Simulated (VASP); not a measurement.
# ZnMo3 (Pm-3m) in VASP: single point with PBEsol

Aim: the single point of ZnMo3 with PBEsol.

Program: VASP 6.6.1. These are calculated values, not measurements. Logs are shortened: lines on timing, memory, paths and dates and some standing lists are left out, and cuts for length are marked.

### Step 1. The cell of the first run

Symmetry: Pm-3m, No. 221, cubic system. Conventional cell: a = 3.943 Å, b = 3.943 Å, c = 3.943 Å, α = 90.00°, β = 90.00°, γ = 90.00°. Zn (site symmetry m-3m) has 12 Mo at 2.79 Å within 3.7 Å. Mo (site symmetry 4/mmm) has 4 Zn at 2.79 Å and 8 Mo at 2.79 Å within 3.7 Å.

### Step 2. Single point, PBEsol

File INCAR:

```
  ALGO = Normal
  EDIFF = 1E-6
  ENCUT = 500
  GGA = PS
  GGA_COMPAT = False
  ISIF = 2
  ISMEAR = -1
  LASPH = True
  LCHARG = False
  LREAL = False
  LWAVE = False
  NBANDS = 35
  NELM = 120
  PREC = Accurate
  SIGMA = 0.05
```

File KPOINTS:

```
k-points
0
Gamma
  6 6 6
```

File POSCAR:

```
ZnMo3
1.0
    3.9431540000      0.0000000000      0.0000000000
    0.0000000000      3.9431540000      0.0000000000
    0.0000000000      0.0000000000      3.9431540000
Zn Mo
1 3
Direct
    0.0000000000      0.0000000000      0.0000000000
    0.0000000000      0.5000000000      0.5000000000
    0.5000000000      0.0000000000      0.5000000000
    0.5000000000      0.5000000000      0.0000000000
```

Potentials or basis: VASP PAW PBE potentials, release 64 (Zn, Mo_sv).

The run is started by

```
$ cat potpaw_PBE.64/Zn/POTCAR potpaw_PBE.64/Mo_sv/POTCAR > POTCAR
$ mpirun -np 1 vasp_std > vasp.out
```

OUTCAR:

```text
EDIFF = 1E-6
   ENCUT = 500
   GGA = PS
   ISIF = 2
   ISMEAR = -1
   LASPH = True
   LREAL = False
   NELM = 120
   PREC = Accurate

 ion  position               nearest neighbor table
   1  0.000  0.000  0.000-   2 2.79   3 2.79   4 2.79   2 2.79   3 2.79   2 2.79   4 2.79   2 2.79
                             3 2.79   4 2.79   3 2.79   4 2.79
   2  0.000  0.500  0.500-   1 2.79   3 2.79   4 2.79   1 2.79   4 2.79   1 2.79   3 2.79   1 2.79
                             3 2.79   4 2.79   4 2.79   3 2.79
   3  0.500  0.000  0.500-   1 2.79   2 2.79   4 2.79   1 2.79   4 2.79   2 2.79   4 2.79   4 2.79
                             1 2.79   2 2.79   1 2.79   2 2.79
   4  0.500  0.500  0.000-   1 2.79   2 2.79   3 2.79   2 2.79   3 2.79   1 2.79   3 2.79   3 2.79
                             1 2.79   2 2.79   2 2.79   1 2.79

  LATTYP: Found a simple cubic cell.
 ALAT       =     3.9431540000

  Lattice vectors:

 A1 = (   3.9431540000,   0.0000000000,   0.0000000000)
 A2 = (   0.0000000000,   3.9431540000,   0.0000000000)
 A3 = (   0.0000000000,   0.0000000000,   3.9431540000)

Analysis of symmetry for initial positions (statically):
=====================================================================
 Subroutine PRICEL returns:
 Original cell was already a primitive cell.

 Routine SETGRP: Setting up the symmetry group for a
 simple cubic supercell.

 Subroutine GETGRP returns: Found 48 space group operations
 (whereof 48 operations were pure point group operations)
 out of a pool of 48 trial point group operations.

The static configuration has the point symmetry O_h .

Analysis of symmetry for dynamics (positions and initial velocities):
=====================================================================
 Subroutine PRICEL returns:
 Original cell was already a primitive cell.

 Routine SETGRP: Setting up the symmetry group for a
 simple cubic supercell.

 Subroutine GETGRP returns: Found 48 space group operations
 (whereof 48 operations were pure point group operations)
 out of a pool of 48 trial point group operations.

The dynamic configuration has the point symmetry O_h .

 Subroutine INISYM returns: Found 48 space group operations
 (whereof 48 operations are pure point group operations),
 and found     1 'primitive' translations

----------------------------------------------------------------------------------------

                                     Primitive cell

  volume of cell :      61.3100

  direct lattice vectors                    reciprocal lattice vectors
     3.943154000  0.000000000  0.000000000     0.253604095  0.000000000  0.000000000
     0.000000000  3.943154000  0.000000000     0.000000000  0.253604095  0.000000000
     0.000000000  0.000000000  3.943154000     0.000000000  0.000000000  0.253604095

  length of vectors
     3.943154000  3.943154000  3.943154000     0.253604095  0.253604095  0.253604095

  position of ions in fractional coordinates (direct lattice)
     0.000000000  0.000000000  0.000000000
     0.000000000  0.500000000  0.500000000
     0.500000000  0.000000000  0.500000000
     0.500000000  0.500000000  0.000000000

  ion indices of the primitive-cell ions
   primitive index   ion index
                 1           1
                 2           2
                 3           3
                 4           4

----------------------------------------------------------------------------------------

 KPOINTS: k-points

Automatic generation of k-mesh.
 Grid dimensions read from file:
 generate k-points for:    6    6    6

 Generating k-lattice:

  Cartesian coordinates                     Fractional coordinates (reciprocal lattice)
     0.042267349  0.000000000  0.000000000     0.166666667  0.000000000  0.000000000
     0.000000000  0.042267349  0.000000000     0.000000000  0.166666667  0.000000000
     0.000000000  0.000000000  0.042267349     0.000000000  0.000000000  0.166666667

  Length of vectors
     0.042267349  0.042267349  0.042267349

  Shift w.r.t. Gamma in fractional coordinates (k-lattice)
     0.000000000  0.000000000  0.000000000

 Subroutine IBZKPT returns following result:
 ===========================================

 Found     20 irreducible k-points:

 Following reciprocal coordinates:
            Coordinates               Weight
  0.000000  0.000000  0.000000      1.000000
  0.166667  0.000000  0.000000      6.000000
  0.333333  0.000000  0.000000      6.000000
  0.500000  0.000000  0.000000      3.000000
  0.166667  0.166667  0.000000     12.000000
  0.333333  0.166667  0.000000     24.000000
[... 12 lines left out ...]
  0.500000  0.500000  0.333333      6.000000
  0.500000  0.500000  0.500000      1.000000
   k-points           NKPTS =     20   k-points in BZ     NKDIM =     20   number of bands    NBANDS=     35
   number of dos      NEDOS =    301   number of ions     NIONS =      4
   total plane-waves  NPLWV =  27000
   dimension x,y,z NGX =    30 NGY =   30 NGZ =   30
   dimension x,y,z NGXF=    60 NGYF=   60 NGZF=   60
   ions per type =               1   3
   NGX,Y,Z   is equivalent  to a cutoff of  12.65, 12.65, 12.65 a.u.
   NGXF,Y,Z  is equivalent  to a cutoff of  25.30, 25.30, 25.30 a.u.
 SYSTEM =  unknown system
   PREC   = accura    normal or accurate (medium, high low for compatibility)
   ISTART =      0    job   : 0-new  1-cont  2-samecut
   ICHARG =      2    charge: 1-file 2-atom 10-const
   ISPIN  =      1    spin polarized calculation?
   LNONCOLLINEAR =      F non collinear calculations
   LSORBIT =      F    spin-orbit coupling
   LASPH  =      T    aspherical Exc in radial PAW
   ENCUT  =  500.0 eV  36.75 Ry    6.06 a.u.   7.19  7.19  7.19*2*pi/ulx,y,z
   NELM   =    120;   NELMIN=  2; NELMDL= -5     # of ELM steps
   EDIFF  = 0.1E-05   stopping-criterion for ELM
   LREAL  =      F    real-space projection
   EDIFFG = 0.1E-04   stopping-criterion for IOM
   NSW    =      0    number of steps for IOM
   IBRION =     -1    ionic relax: 0-MD 1-quasi-New 2-CG
   NFREE  =      0    steps in history (QN), initial steepest desc. (CG)
   ISIF   =      2    stress and relaxation
   ISYM   =      2    0-nonsym 1-usesym 2-fastsym
   POTIM  = 0.5000    time-step for ionic-motion
   TEBEG  =    0.0;   TEEND  =   0.0 temperature during run
   PSTRESS=    0.0 pullay stress
   NELECT =      54.0000    total number of electrons
   NUPDOWN=      -1.0000    fix difference up-down
   EMIN   =  10.00;   EMAX   =-10.00  energy-range for DOS
   EFERMI =   0.00;   METHOD = LEGACY
   ISMEAR =    -1;   SIGMA  =   0.05  broadening in eV -4-tet -1-fermi 0-gaus
   EFERMI_NEDOS =   21; number of points for ismear=-14 and -15
   IALGO  =     38    algorithm
   IMIX   =      4    mixing-type and parameters
     AMIX     =   0.40;   BMIX     =  1.00
     AMIX_MAG =   1.60;   BMIX_MAG =  1.00
  volume/ion in A,a.u.               =      15.33       103.44
  Fermi-wavevector in a.u.,A,eV,Ry     =   1.569263  2.965477 33.505513  2.462586
  Thomas-Fermi vector in A             =   2.671171
   LORBIT       =      0    0 simple, 1 ext, 2 COOP (PROOUT), +10 PAW based schemes
   GGA     = PS    functional components
   LHFCALC =     F    Hartree Fock is set to
   AEXX    =    0.0000 exact exchange contribution
   IVDW    =     0    specifies the selected vdW correction
   LEPSILON=     F    determine dielectric tensor
   LRPA    =     F    only Hartree local field effects (RPA)
 non-spin polarized calculation
  energy-cutoff  :      500.00
  volume of cell :       61.31
 maximum number of plane-waves:      1596
 NGX is ok and might be reduce to    30
   NGX = 15   NGY = 15   NGZ = 15

 number of electron      54.0000015 magnetization

 Free energy of the ion-electron system (eV)
  ---------------------------------------------------
  ext. energy  EPLUGINS =         0.00000000
  ---------------------------------------------------
  free energy    TOTEN  =       -36.20273831 eV

  energy without entropy =      -36.18125435  energy(sigma->0) =      -36.19199633

 E-fermi :  10.0944     XC(G=0): -13.1791

 val. band max:       10.0905194560   @ k =   0.5000   0.3333   0.0000
 cond. band min:      10.0950693902   @ k =   0.3333   0.0000   0.0000
 fundamental gap:      0.0045499341
 Fermi energy:        10.0943991793

 k-point     1 :       0.0000    0.0000    0.0000
  band No.  band energies     occupation
      1     -50.8734      2.00000
      2     -50.6069      2.00000
      3     -50.6069      2.00000
      4     -25.3505      2.00000
      5     -25.3505      2.00000
      6     -25.3505      2.00000
[... 27 lines left out ...]
     34      14.6732      0.00000
     35      14.6732      0.00000

 k-point     2 :       0.1667    0.0000    0.0000
  band No.  band energies     occupation
      1     -50.8578      2.00000
      2     -50.6228      2.00000
      3     -50.6067      2.00000
      4     -25.3139      2.00000
      5     -25.3139      2.00000
      6     -25.2936      2.00000
[... 27 lines left out ...]
     34      14.7345      0.00000
     35      14.8778      0.00000

 k-point     3 :       0.3333    0.0000    0.0000
  band No.  band energies     occupation
      1     -50.8173      2.00000
      2     -50.6636      2.00000
      3     -50.6063      2.00000
      4     -25.2248      2.00000
      5     -25.2248      2.00000
      6     -25.1348      2.00000
[... 27 lines left out ...]
     34      14.6780      0.00000
     35      16.4630      0.00000
[... 571 lines left out ...]
 k-point    19 :       0.5000    0.5000    0.3333
  band No.  band energies     occupation
      1     -50.6943      2.00000
      2     -50.6942      2.00000
      3     -50.6942      2.00000
      4     -25.5907      2.00000
      5     -25.2909      2.00000
      6     -25.2312      2.00000
[... 27 lines left out ...]
     34      13.5547      0.00000
     35      14.3285      0.00000

 k-point    20 :       0.5000    0.5000    0.5000
  band No.  band energies     occupation
      1     -50.6939      2.00000
      2     -50.6939      2.00000
      3     -50.6939      2.00000
      4     -25.6640      2.00000
      5     -25.2895      2.00000
      6     -25.2895      2.00000
[... 27 lines left out ...]
     34      14.0309      0.00000
     35      14.0309      0.00000

------------------------ aborting loop because EDIFF is reached ----------------------------------------

  FORCE on cell =-STRESS in cart. coord.  units (eV):
  Direction    XX          YY          ZZ          XY          YZ          ZX
  --------------------------------------------------------------------------------------
  -------------------------------------------------------------------------------------
  Total       -3.2310857     -3.2310857     -3.2310857      0.0000000      0.0000000     -0.0000000
  in kB      -84.4360386    -84.4360386    -84.4360386      0.0000000      0.0000000     -0.0000000
  external PRESSURE =     -84.4360386 kB  Pullay stress =       0.0000000 kB

 VOLUME and BASIS-vectors are now :
 -----------------------------------------------------------------------------
  energy-cutoff  :      500.00
  volume of cell :       61.31
      direct lattice vectors                 reciprocal lattice vectors
     3.943154000  0.000000000  0.000000000     0.253604095  0.000000000  0.000000000
     0.000000000  3.943154000  0.000000000     0.000000000  0.253604095  0.000000000
     0.000000000  0.000000000  3.943154000     0.000000000  0.000000000  0.253604095

 POSITION                                       TOTAL-FORCE (eV/Angst)
 -----------------------------------------------------------------------------------
      0.00000      0.00000      0.00000         0.000000      0.000000      0.000000
      0.00000      1.97158      1.97158         0.000000      0.000000      0.000000
      1.97158      0.00000      1.97158         0.000000      0.000000      0.000000
      1.97158      1.97158      0.00000         0.000000      0.000000      0.000000
 -----------------------------------------------------------------------------------
    total drift:                                0.000000      0.000000     -0.000000

  FREE ENERGIE OF THE ION-ELECTRON SYSTEM (eV)
  ---------------------------------------------------
  free  energy   TOTEN  =       -36.2027383056 eV

  energy  without entropy=      -36.1812543457  energy(sigma->0) =      -36.19199633
```

It took 40 s on 1 thread of Intel Xeon 8481C, shared host; peak memory 0.18 GiB.

What came out:

* Free energy: -36.2027 eV
* Pressure: -8.4 GPa
* Band gap on the k mesh: zero (bands 27 and 28 overlap by 1.48 eV)

Caveat: the cell stands under tension; the PAW data sets were made with another functional, which shifts forces and pressure a little.
